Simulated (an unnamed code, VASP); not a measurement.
# AlP: VASP beside the unnamed code, part 2 of 2

One calculation is typed for both programs; each brings its own data sets. How far apart do they land? The cell is taken from a series of runs on this material, whose earlier steps may have relaxed, scaled, displaced or heated it; both programs get it as it stands.

VASP 6.6.1 and the unnamed code.

So far: Set-up; VASP: zone-centre phonons, LDA, pair 1.

## (3) the unnamed code: zone-centre phonons, LDA, pair 1

Level of this step: the unnamed code beside VASP: Kohn-Sham DFT, plane waves, LDA (unnamed code).

The unnamed code runs on its PAW soft_1 files.

The same cell, functional (in two slightly different forms) and mesh now go to the unnamed code, which takes its cutoff from its data sets.

File input.yaml:

```yaml
crystal:
  lattice:
    - [0.0, 2.690168168, 2.7984574852]
    - [2.690168168, 0.0, 2.7984574852]
    - [2.690168168, 2.690168168, 0.0]
  atoms:
    - { symbol: Al, position: [0.0, 0.0, 0.0] }
    - { symbol: P, position: [0.75, 0.75, 0.75] }
kpoints:
  mp_grid: { grid: [12, 12, 12] }
hamiltonian:
  xc: lda
  pseudopotentials: { kind: paw, paw: { folder: soft_1 }, xc_functional: pbe }
scf:
  occupations: { method: fixed }
output:
  eigenvalues: true
phonons:
  method: dfpt
  dielectric: true
  rigid_motions: translations
```

Command:

```sh
dft run input.yaml --threads 4 --pin off --max-ram 10240MiB --backend cpu --events-out ev --progress --plain --runs-dir out
```

Numbers of over 12 decimals in the logs are rounded to 6 here.

Output:

```text
Engine: dft, aarch64-unknown-linux-gnu
Pseudopotentials: kind: paw
Pseudopotential: Al, paw, valence charge 3, recommended cutoff 420 eV (normal), soft_1/Al.paw
Pseudopotential: P, paw, valence charge 5, recommended cutoff 420 eV (normal), soft_1/P.paw
Functional definition: SPW92
  exchange = slater_x
  correlation = pw_c
Crystal: 2 atoms, lattice volume = 40.505 Å³
Basis set: ecut = 420 eV, 789 PW (Γ), exchange–correlation on 54×54×54 points (8 copies of the dense FFT grid, shifted against one another)
Bands: 8, of which v1, the nominal top of the filled ones, is band 4 counted from 1 (3 counted from 0)
Symmetry: 8 space group operations
k-points: 868 of 1728 (irreducible under 1 space group operation, time reversal used)
Non-local potential: Al, projectors of the file, l = 0: 2, l = 1: 2, l = 2: 1
Non-local potential: P, projectors of the file, l = 0: 2, l = 1: 2, l = 2: 1
PAW form: soft (Blöchl's): semilocal exchange-correlation on the pseudo side does not see the compensation charge
PAW frozen core: Al, regenerated for the run's functional, and the local potential with it (the file was generated under x = pbe(κ = 0.804, μ = 0.219515), c = pbe(β = 0.066725))
PAW frozen core: P, regenerated for the run's functional, and the local potential with it (the file was generated under x = pbe(κ = 0.804, μ = 0.219515), c = pbe(β = 0.066725))
PAW one-centre angular grid: Al, 110 points (default); XC on 64 Gauss nodes
PAW one-centre angular grid: P, 110 points (default); XC on 64 Gauss nodes
Initial density: superposition of atomic densities (chi_scale 0.1, normalization cell, long waves kept (reshape's long-wave potential 0.00 eV rms))
Initial wavefunctions: pseudopotential atomic-orbital guess
Functional: x = slater, c = lda
SCF iter   1: F=—  HF=-1240.409284 eV  |F-HF|=—  |Δ(HF+E_count)|=         —  Δρ=4.47e-2  dr2=1.06e0  ethr=3.10e-3  ⟨swp⟩=5.4  Hψ=51488  notcnv=0  defer=1706
preconditioner: auto → none  [insulator: Δε(μ)=2.017 eV  Ē_g=10.189 eV  n_scr=8 (ndim 8)  ℏωp=16.5 eV  f_vac=0.000  ε∞_Penn≈3.6]
SCF iter   2: F=—  HF=-1240.063009 eV  |F-HF|=—  |Δ(HF+E_count)|=   3.46e-1  Δρ=1.78e-2  dr2=9.08e-2  ethr=3.10e-3  ⟨swp⟩=3.5  Hψ=20143  notcnv=0  defer=1682
SCF iter   3: F=—  HF=-1240.034763 eV  |F-HF|=—  |Δ(HF+E_count)|=   2.82e-2  Δρ=5.95e-3  dr2=1.13e-2  ethr=1.14e-3  ⟨swp⟩=2.1  Hψ=8647  notcnv=0  defer=1720
SCF iter   4: F=—  HF=-1240.031292 eV  |F-HF|=—  |Δ(HF+E_count)|=   3.47e-3  Δρ=5.15e-4  dr2=1.08e-4  ethr=1.41e-4  ⟨swp⟩=3.0  Hψ=10784  notcnv=0  defer=1721
SCF iter   5: F=—  HF=-1240.031266 eV  |F-HF|=—  |Δ(HF+E_count)|=   2.64e-5  Δρ=4.36e-5  dr2=9.12e-7  ethr=1.35e-6  ⟨swp⟩=2.5  Hψ=11914  notcnv=0  defer=1723
SCF iter   6: F=—  HF=-1240.031265 eV  |F-HF|=—  |Δ(HF+E_count)|=   5.51e-7  Δρ=1.52e-5  dr2=7.24e-8  ethr=1.14e-8  ⟨swp⟩=2.3  Hψ=10863  notcnv=0  defer=1349
SCF iter   7: F=—  HF=-1240.031265 eV  |F-HF|=—  |Δ(HF+E_count)|=   2.23e-8  Δρ=1.68e-6  dr2=8.51e-10  ethr=9.05e-10  ⟨swp⟩=2.4  Hψ=10315  notcnv=0  defer=1348
SCF iter   8: F=-1240.031265 eV  HF=-1240.031265 eV  |F-HF|=2.73e-12  |Δ(HF+E_count)|=  1.94e-10  Δρ=1.09e-7  dr2=5.65e-12  ethr=1.25e-12  ⟨swp⟩=10.5  Hψ=58362  notcnv=0
SCF 1 converged in 8 iterations: F = -1240.031265 eV  dr2 = 5.65e-12
  greatest PAW one-centre occupation: 0.770 electrons in one spin orbital (limit 2), on the P atom at site 1 (counted from 0), in its partial waves of l = 0
NSCF: frozen V_eff on 3 k-points
DFPT response loops at Γ: preconditioner auto → none (the input reference at scf.mixing.eps_inf says where Resta's filter doesn't serve); β = 0.50; Broyden in place of MSR1
── the response to a field inside a basis, on 12×12×12 k-points: an SCF that follows is theirs, and a resumed run solves both again ──
Bands: 5, of which v1, the nominal top of the filled ones, is band 4 counted from 1 (3 counted from 0)
k-points: 468 of 1728 (irreducible under 2 space group operations, time reversal used)
Initial density: handed on by an earlier stage of this run
Initial wavefunctions: pseudopotential atomic-orbital guess (no wavefunctions were taken with the density)
Eigensolver: Dense (468 Hₖ)
SCF iter   1: F=—  HF=-1240.030934 eV  |F-HF|=—  |Δ(HF+E_count)|=         —  Δρ=4.06e-5  dr2=9.79e-8  ethr=1.00e-1
preconditioner: auto → none  [insulator: Δε(μ)=1.397 eV  Ē_g=7.725 eV  n_scr=8 (ndim 8)  ℏωp=16.5 eV  f_vac=0.000  ε∞_Penn≈5.6]
SCF iter   2: F=-1240.030934 eV  HF=-1240.030934 eV  |F-HF|=3.82e-8  |Δ(HF+E_count)|=   1.12e-7  Δρ=2.05e-5  dr2=2.47e-8  ethr=1.22e-9
SCF 1 converged in 2 iterations: F = -1240.030934 eV  dr2 = 2.47e-8
DFPT response loops at Γ: mixed as the last ones told, above
SCF converged after 8 iterations
Free energy (F): -1240.031265 eV
Harris-Foulkes:  -1240.031265 eV  (|F-HF|=2.73e-12)
Internal energy: -1240.031265 eV  (E = F + TS)
E sigma→0 (E₀):  -1240.031265 eV
Fermi energy:    4.967877 eV
--- Per-component energies (eV) ---
  E_band       = 3.443761
  E_kinetic    = 92.232318
  E_local      = -79.530721  (includes V_loc(G=0)·N_el)
  E_nonlocal   = 44.538317
  E_hartree    = 24.761727
  E_xc         = -109.887782
  E_vxc        = -91.122477  (∫ρ·V_xc dr)
  E_paw        = -974.619647  (= ΣΔE_a)
  E_vpaw       = -12.197145  (= ΣTr[D̂ρ^β])
  E_aug_tail   = -0.000004  (compensation charges beyond the density's cutoff)
  E_ewald      = -237.698541
  E_core_change = 0.173068  (= ΣΔE_core)
  E_smearing   = -0.000000  (= −TS)
  E_closure    = 0.000000  (closes the sum)
  Σ components = -1240.031265   (vs F -1240.031265, Δ=0.00e0)
--- Band table (eV; the first three rows and the last of 868) ---
  k-point 0: bands = ["-6.6326", "4.7677", "4.9679", "4.9679", "8.0287", "9.3730", "9.3730", "9.4195"]
  k-point 1: bands = ["-6.5547", "4.2406", "4.7665", "4.9056", "8.3907", "9.4644", "9.5137", "9.5974"]
  k-point 2: bands = ["-6.3264", "2.9949", "4.5603", "4.7533", "8.3849", "9.7942", "9.8335", "10.4544"]
  k-point 867: bands = ["-4.9269", "-0.6951", "3.9661", "4.2986", "7.5298", "9.5136", "9.8095", "12.9976"]
--- Phonons (Γ-DFPT): 4 representative perturbations + reference, on 868 of 1728 k-points (Σ response iterations 12) ---
  k mesh reduced under 1 symmetry operation, with k and −k counted as one. Each operation leaves every solved perturbation unchanged. A smaller set is not considered because the run solves the response to a homogeneous field
  ASR residual: 5.640e-5 → 0.000e0 eV/Å²; symmetrization residual: 1.519e-6 eV/Å²
  ASR residual per site (eV/Å²): 2.27e-5 5.64e-5
  Γ frequencies (cm⁻¹): 0.00 0.00 0.00 432.04 432.04 437.77
  ε∞ (high-frequency dielectric tensor):
        8.302109     0.000000     0.000000
        0.000000     8.302109     0.000000
        0.000000     0.000000     8.524684
  ε⁰ (static dielectric tensor: ions relaxed, cell fixed):
       10.444300     0.000000    -0.000000
        0.000000    10.444300     0.000000
       -0.000000     0.000000    10.910241
  ε⁰ − ε∞ (ionic part):
        2.142191    -0.000000    -0.000000
       -0.000000     2.142191     0.000000
       -0.000000     0.000000     2.385557
  softest optical mode at Γ: 432.04 cm⁻¹; the repairs (sum rule, projections) moved no ω² at Γ by more than (0.77 cm⁻¹)²
  Born effective charges Z* (e; rows j = field, columns β = displacement):
    site 0:
         2.17861   -0.00000    0.00000
         0.00000    2.17861    0.00000
         0.00000    0.00000    2.32954
    site 1:
        -2.17861    0.00000    0.00000
         0.00000   -2.17861   -0.00000
         0.00000   -0.00000   -2.32954
  Z* charge neutrality: 8.012e-4 e pre-enforcement
  solved inside a basis spanned on kpoints, on 12×12×12 k-points, its susceptibility summed on 16×16×16: ε∞ is read to err by 2.4e-2, Z* by 8.4e-3 e (field_mesh: kpoints solves on kpoints); Z* is corrected for what the basis lacks
  optical modes at Γ without the LO–TO term, one row a degenerate level:
      ω (cm⁻¹)  modes    IR ((D/Å)²/amu)
        432.04      2            15.1875
        437.77      1             8.6823
  optical modes at Γ + LO–TO along q̂ = [1.0000, 0.0000, 0.0000]:
      ω (cm⁻¹)  modes    IR ((D/Å)²/amu)
        432.04      1             7.5937
        437.77      1             8.6823
        484.59      1             7.5937
  optical modes at Γ + LO–TO along q̂ = [0.0000, 1.0000, 0.0000]:
      ω (cm⁻¹)  modes    IR ((D/Å)²/amu)
        432.04      1             7.5937
        437.77      1             8.6823
        484.59      1             7.5937
  optical modes at Γ + LO–TO along q̂ = [0.0000, 0.0000, 1.0000]:
      ω (cm⁻¹)  modes    IR ((D/Å)²/amu)
        432.04      2            15.1875
        495.25      1             8.6823
```

Elapsed: 50 s, on 4 threads of Arm Neoverse V2, shared host; peak memory 1.1 GiB.

## (4) Comparison

Known differences besides the potentials themselves: the two LDA forms differ slightly; fixed occupations in the unnamed code, narrow Gaussian smearing in VASP; VASP's response is taken on the typed mesh, the unnamed code refines its own for the field response alone; the cutoff is 420 eV in the unnamed code and 500 eV in VASP; VASP's log shows a relativistic correction to its local exchange, the unnamed code's none. Total energies have different zeros and are not compared.

The two programs side by side:

```
                                     quantity  unnamed  VASP  difference
                                        ε∞ xx    8.30   8.33     -0.29 %
                                        ε∞ yy    8.30   8.33     -0.29 %
                                        ε∞ zz    8.52   8.55     -0.25 %
Born charge of Al1 (mean of the diagonal) (e)    2.23   2.22        0.00
 Born charge of P2 (mean of the diagonal) (e)   -2.23  -2.22        0.00
                   optical mode 1 to 2 (cm⁻¹)   432.0  432.5     -0.12 %
                        optical mode 3 (cm⁻¹)   437.8  438.3     -0.13 %
```

Modes are paired by rising frequency, not by their patterns, so a pair may set unlike modes beside each other; they are those without the splitting of longitudinal modes.

## (5) the unnamed code: zone-centre phonons, LDA, pair 2

Second derivatives magnify differences that forces hide, and they need a tight electronic threshold. The cell compared in this pair holds 40.64 Å³, against 40.50 Å³ for the pair before.

The cell is taken from a series of runs on this material, whose earlier steps may have relaxed, scaled, displaced or heated it; both programs get it as it stands.

input.yaml, the sections that differ from step 3:

```yaml
crystal:
  lattice:
    - [0.0, 2.6817807926, 2.8256269753]
    - [2.6817807926, 0.0, 2.8256269753]
    - [2.6817807926, 2.6817807926, 0.0]
  atoms:
    - { symbol: Al, position: [0.0, 0.0, 0.0] }
    - { symbol: P, position: [0.75, 0.75, 0.75] }
# kpoints, hamiltonian, scf, output, phonons: as in step 3
```

Output:

```text
[...]
Crystal: 2 atoms, lattice volume = 40.644 Å³
Basis set: ecut = 420 eV, 789 PW (Γ), exchange–correlation on 54×54×54 points (8 copies of the dense FFT grid, shifted against one another)
Bands: 8, of which v1, the nominal top of the filled ones, is band 4 counted from 1 (3 counted from 0)
Symmetry: 8 space group operations
k-points: 868 of 1728 (irreducible under 1 space group operation, time reversal used)
[...]
optical modes at Γ + LO–TO along q̂ = [1.0000, 0.0000, 0.0000]:
      ω (cm⁻¹)  modes    IR ((D/Å)²/amu)
[...]
optical modes at Γ + LO–TO along q̂ = [0.0000, 1.0000, 0.0000]:
      ω (cm⁻¹)  modes    IR ((D/Å)²/amu)
[...]
436.21      1             8.9810
        481.17      1             7.5176
  optical modes at Γ + LO–TO along q̂ = [0.0000, 0.0000, 1.0000]:
      ω (cm⁻¹)  modes    IR ((D/Å)²/amu)
        428.98      2            15.0352
        495.02      1             8.9810
[key lines of the parts left out:]
SCF converged after 8 iterations
Free energy (F): -1240.023306 eV
Fermi energy:    4.961158 eV
```

The job ended after 44 s (4 threads of Arm Neoverse V2, shared host; peak memory 1.1 GiB).

## (6) VASP: zone-centre phonons, LDA, pair 2

The same cell, functional (in two slightly different forms) and mesh now go to VASP, with its own data sets.

File INCAR:

```
SYSTEM = AlP
PREC = Accurate
ENCUT = 500
EDIFF = 1E-08
NELM = 120
ISMEAR = 0
SIGMA = 0.01
LREAL = .FALSE.
ALGO = Normal
GGA = CA
NBANDS = 10
LORBIT = 11
LWAVE = .FALSE.
LCHARG = .FALSE.
ISIF = 2
IBRION = 8
LEPSILON = .TRUE.
LASPH = .TRUE.
GGA_COMPAT = .FALSE.
EFERMI = MIDGAP
KPAR = 2
```

File POSCAR:

```
AlP
1.0
    0.0000000000      2.6817807926      2.8256269753
    2.6817807926      0.0000000000      2.8256269753
    2.6817807926      2.6817807926      0.0000000000
Al P
1 1
Direct
    0.0000000000      0.0000000000      0.0000000000
    0.7500000000      0.7500000000      0.7500000000
```

File KPOINTS:

```
Automatic mesh
0
Gamma
12 12 12
0 0 0
```

The projector-augmented-wave data sets are Al and P (LDA family, release 64).

Command:

```sh
mpirun -np 2 vasp_std
```

Output:

```text
[... set-up lines as in an earlier step ...]
 entering main loop
       N       E                     dE             d eps       ncg     rms          rms(c)
DAV:   1     0.988076569078E+01    0.98808E+01   -0.30451E+03  3324   0.586E+02
DAV:   2    -0.109975429689E+02   -0.20878E+02   -0.20032E+02  4312   0.903E+01
DAV:   3    -0.118212147536E+02   -0.82367E+00   -0.82228E+00  4144   0.180E+01
DAV:   4    -0.118272422216E+02   -0.60275E-02   -0.60268E-02  4014   0.182E+00
[...]
DAV:  11    -0.113956741542E+02   -0.20726E-05   -0.43052E-06  3882   0.121E-02    0.119E-02
DAV:  12    -0.113956739527E+02    0.20144E-06   -0.13580E-06  3654   0.505E-03    0.222E-03
DAV:  13    -0.113956739445E+02    0.82847E-08   -0.54375E-08  3700   0.132E-03
   1 F= -.11395674E+02 E0= -.11395674E+02  d E =0.000000E+00
 Linear response reoptimize wavefunctions to high precision
DAV:   1    -0.113956739435E+02    0.96441E-09   -0.38980E-09  3734   0.332E-04
DAV:   2    -0.113956739435E+02   -0.70486E-11   -0.39342E-11  1882   0.470E-05
 Linear response G [H, r] |phi>, progress :
  Direction:   1
[...]
RMM:  10    -0.494713950601E-01    0.99099E-09   -0.81454E-09 17265   0.129E-05    0.108E-05
 first order change of Fermi-energy   0.45856E-04
 force on displaced ion       2 direction 1 :  -9.780   0.000  -0.000
 Born effective charge ion    2 direction 1 :  -2.165   0.000   0.000
 Linear response progress:
  Degree of freedom:   4/  4
       N       E                     dE             d eps       ncg     rms          rms(c)
RMM:   1    -0.504055470247E-01   -0.50406E-01    0.43564E-02 13020   0.149E+00
RMM:   2    -0.493485340442E-01    0.10570E-02   -0.11274E-03  8707   0.223E-01    0.120E-01
RMM:   3    -0.496070172669E-01   -0.25848E-03   -0.17060E-04  8957   0.627E-02    0.624E-02
RMM:   4    -0.500697853525E-01   -0.46277E-03   -0.11118E-04  8963   0.468E-02    0.145E-02
[...]
RMM:  10    -0.500670813971E-01   -0.72822E-07   -0.11460E-09  9993   0.140E-05    0.731E-06
RMM:  11    -0.500670918093E-01   -0.10412E-07    0.42563E-10  9499   0.633E-06    0.253E-06
RMM:  12    -0.500670876908E-01    0.41185E-08   -0.89746E-09  7471   0.347E-06    0.883E-07
 first order change of Fermi-energy  -0.12581E+01
 force on displaced ion       2 direction 3 :   0.000   0.000 -10.118
 Born effective charge ion    2 direction 3 :   0.000   0.000  -2.364
 Born effective charges drift removed
 Linear response finished
```

From OUTCAR (step 6):

```text
  Total        0.0109145      0.0109145     -0.9411801      0.0000000      0.0000000      0.0000000
  in kB        0.4302535      0.4302535    -37.1015415      0.0000000      0.0000000      0.0000000
  external PRESSURE =     -12.0803449 kB  Pullay stress =       0.0000000 kB

 POSITION                                       TOTAL-FORCE (eV/Angst)
 -----------------------------------------------------------------------------------
      0.00000      0.00000      0.00000        -0.000000     -0.000000     -0.000000
      4.02267      4.02267      4.23844         0.000000      0.000000      0.000000
 -----------------------------------------------------------------------------------
    total drift:                                0.000000      0.000000      0.000000

 MACROSCOPIC STATIC DIELECTRIC TENSOR (including local field effects in DFT)
 ------------------------------------------------------
           8.329788    -0.000000     0.000000
           0.000000     8.329788     0.000000
           0.000000     0.000000     8.625745
 ------------------------------------------------------

 MACROSCOPIC STATIC DIELECTRIC TENSOR IONIC CONTRIBUTION
 ------------------------------------------------------
           2.131936    -0.000000     0.000000
          -0.000000     2.131936     0.000000
           0.000000     0.000000     2.458231
 ------------------------------------------------------

[... 1 part as in an earlier step ...]

[... 1 further part left out ...]
```

## (7) Comparison

Both answers:

```
                                     quantity  unnamed  VASP  difference
                                        ε∞ xx    8.30   8.33     -0.30 %
                                        ε∞ yy    8.30   8.33     -0.30 %
                                        ε∞ zz    8.61   8.63     -0.24 %
Born charge of Al1 (mean of the diagonal) (e)    2.23   2.23        0.00
 Born charge of P2 (mean of the diagonal) (e)   -2.23  -2.23        0.00
                   optical mode 1 to 2 (cm⁻¹)   429.0  429.5     -0.11 %
                        optical mode 3 (cm⁻¹)   436.2  436.8     -0.14 %
```

Modes are paired by rising frequency, not by their patterns, so a pair may set unlike modes beside each other; they are those without the splitting of longitudinal modes.

## (8) Outcome

```json
{
 "r.m.s. difference of the optical zone-centre modes, each program's sorted by frequency (zone-centre phonons, LDA, pair 1)": "0.52 cm⁻¹",
 "r.m.s. difference of the optical zone-centre modes, each program's sorted by frequency (zone-centre phonons, LDA, pair 2)": "0.53 cm⁻¹"
}
```

What this shows: The r.m.s. difference of the optical zone-centre modes, each program's sorted by frequency is 0.52 cm⁻¹ (zone-centre phonons, LDA, pair 1). How closely two codes agree says nothing of how well the functional describes the real material.

[Lines on the potential files, build, host, timing and source positions are cut from VASP's logs without a mark.]

[Logs are printed without paths, hosts, clocks, repeated set-up lines and the standing remarks that a program may print on its own settings, such as how far it seeks lower states.]

[Hosts, paths, dates, database ids (printed as entryN), source tags and the programs' standing remarks are cut or masked in the printed files.]

[VASP runs that did not converge can be left out without a line of their own.]
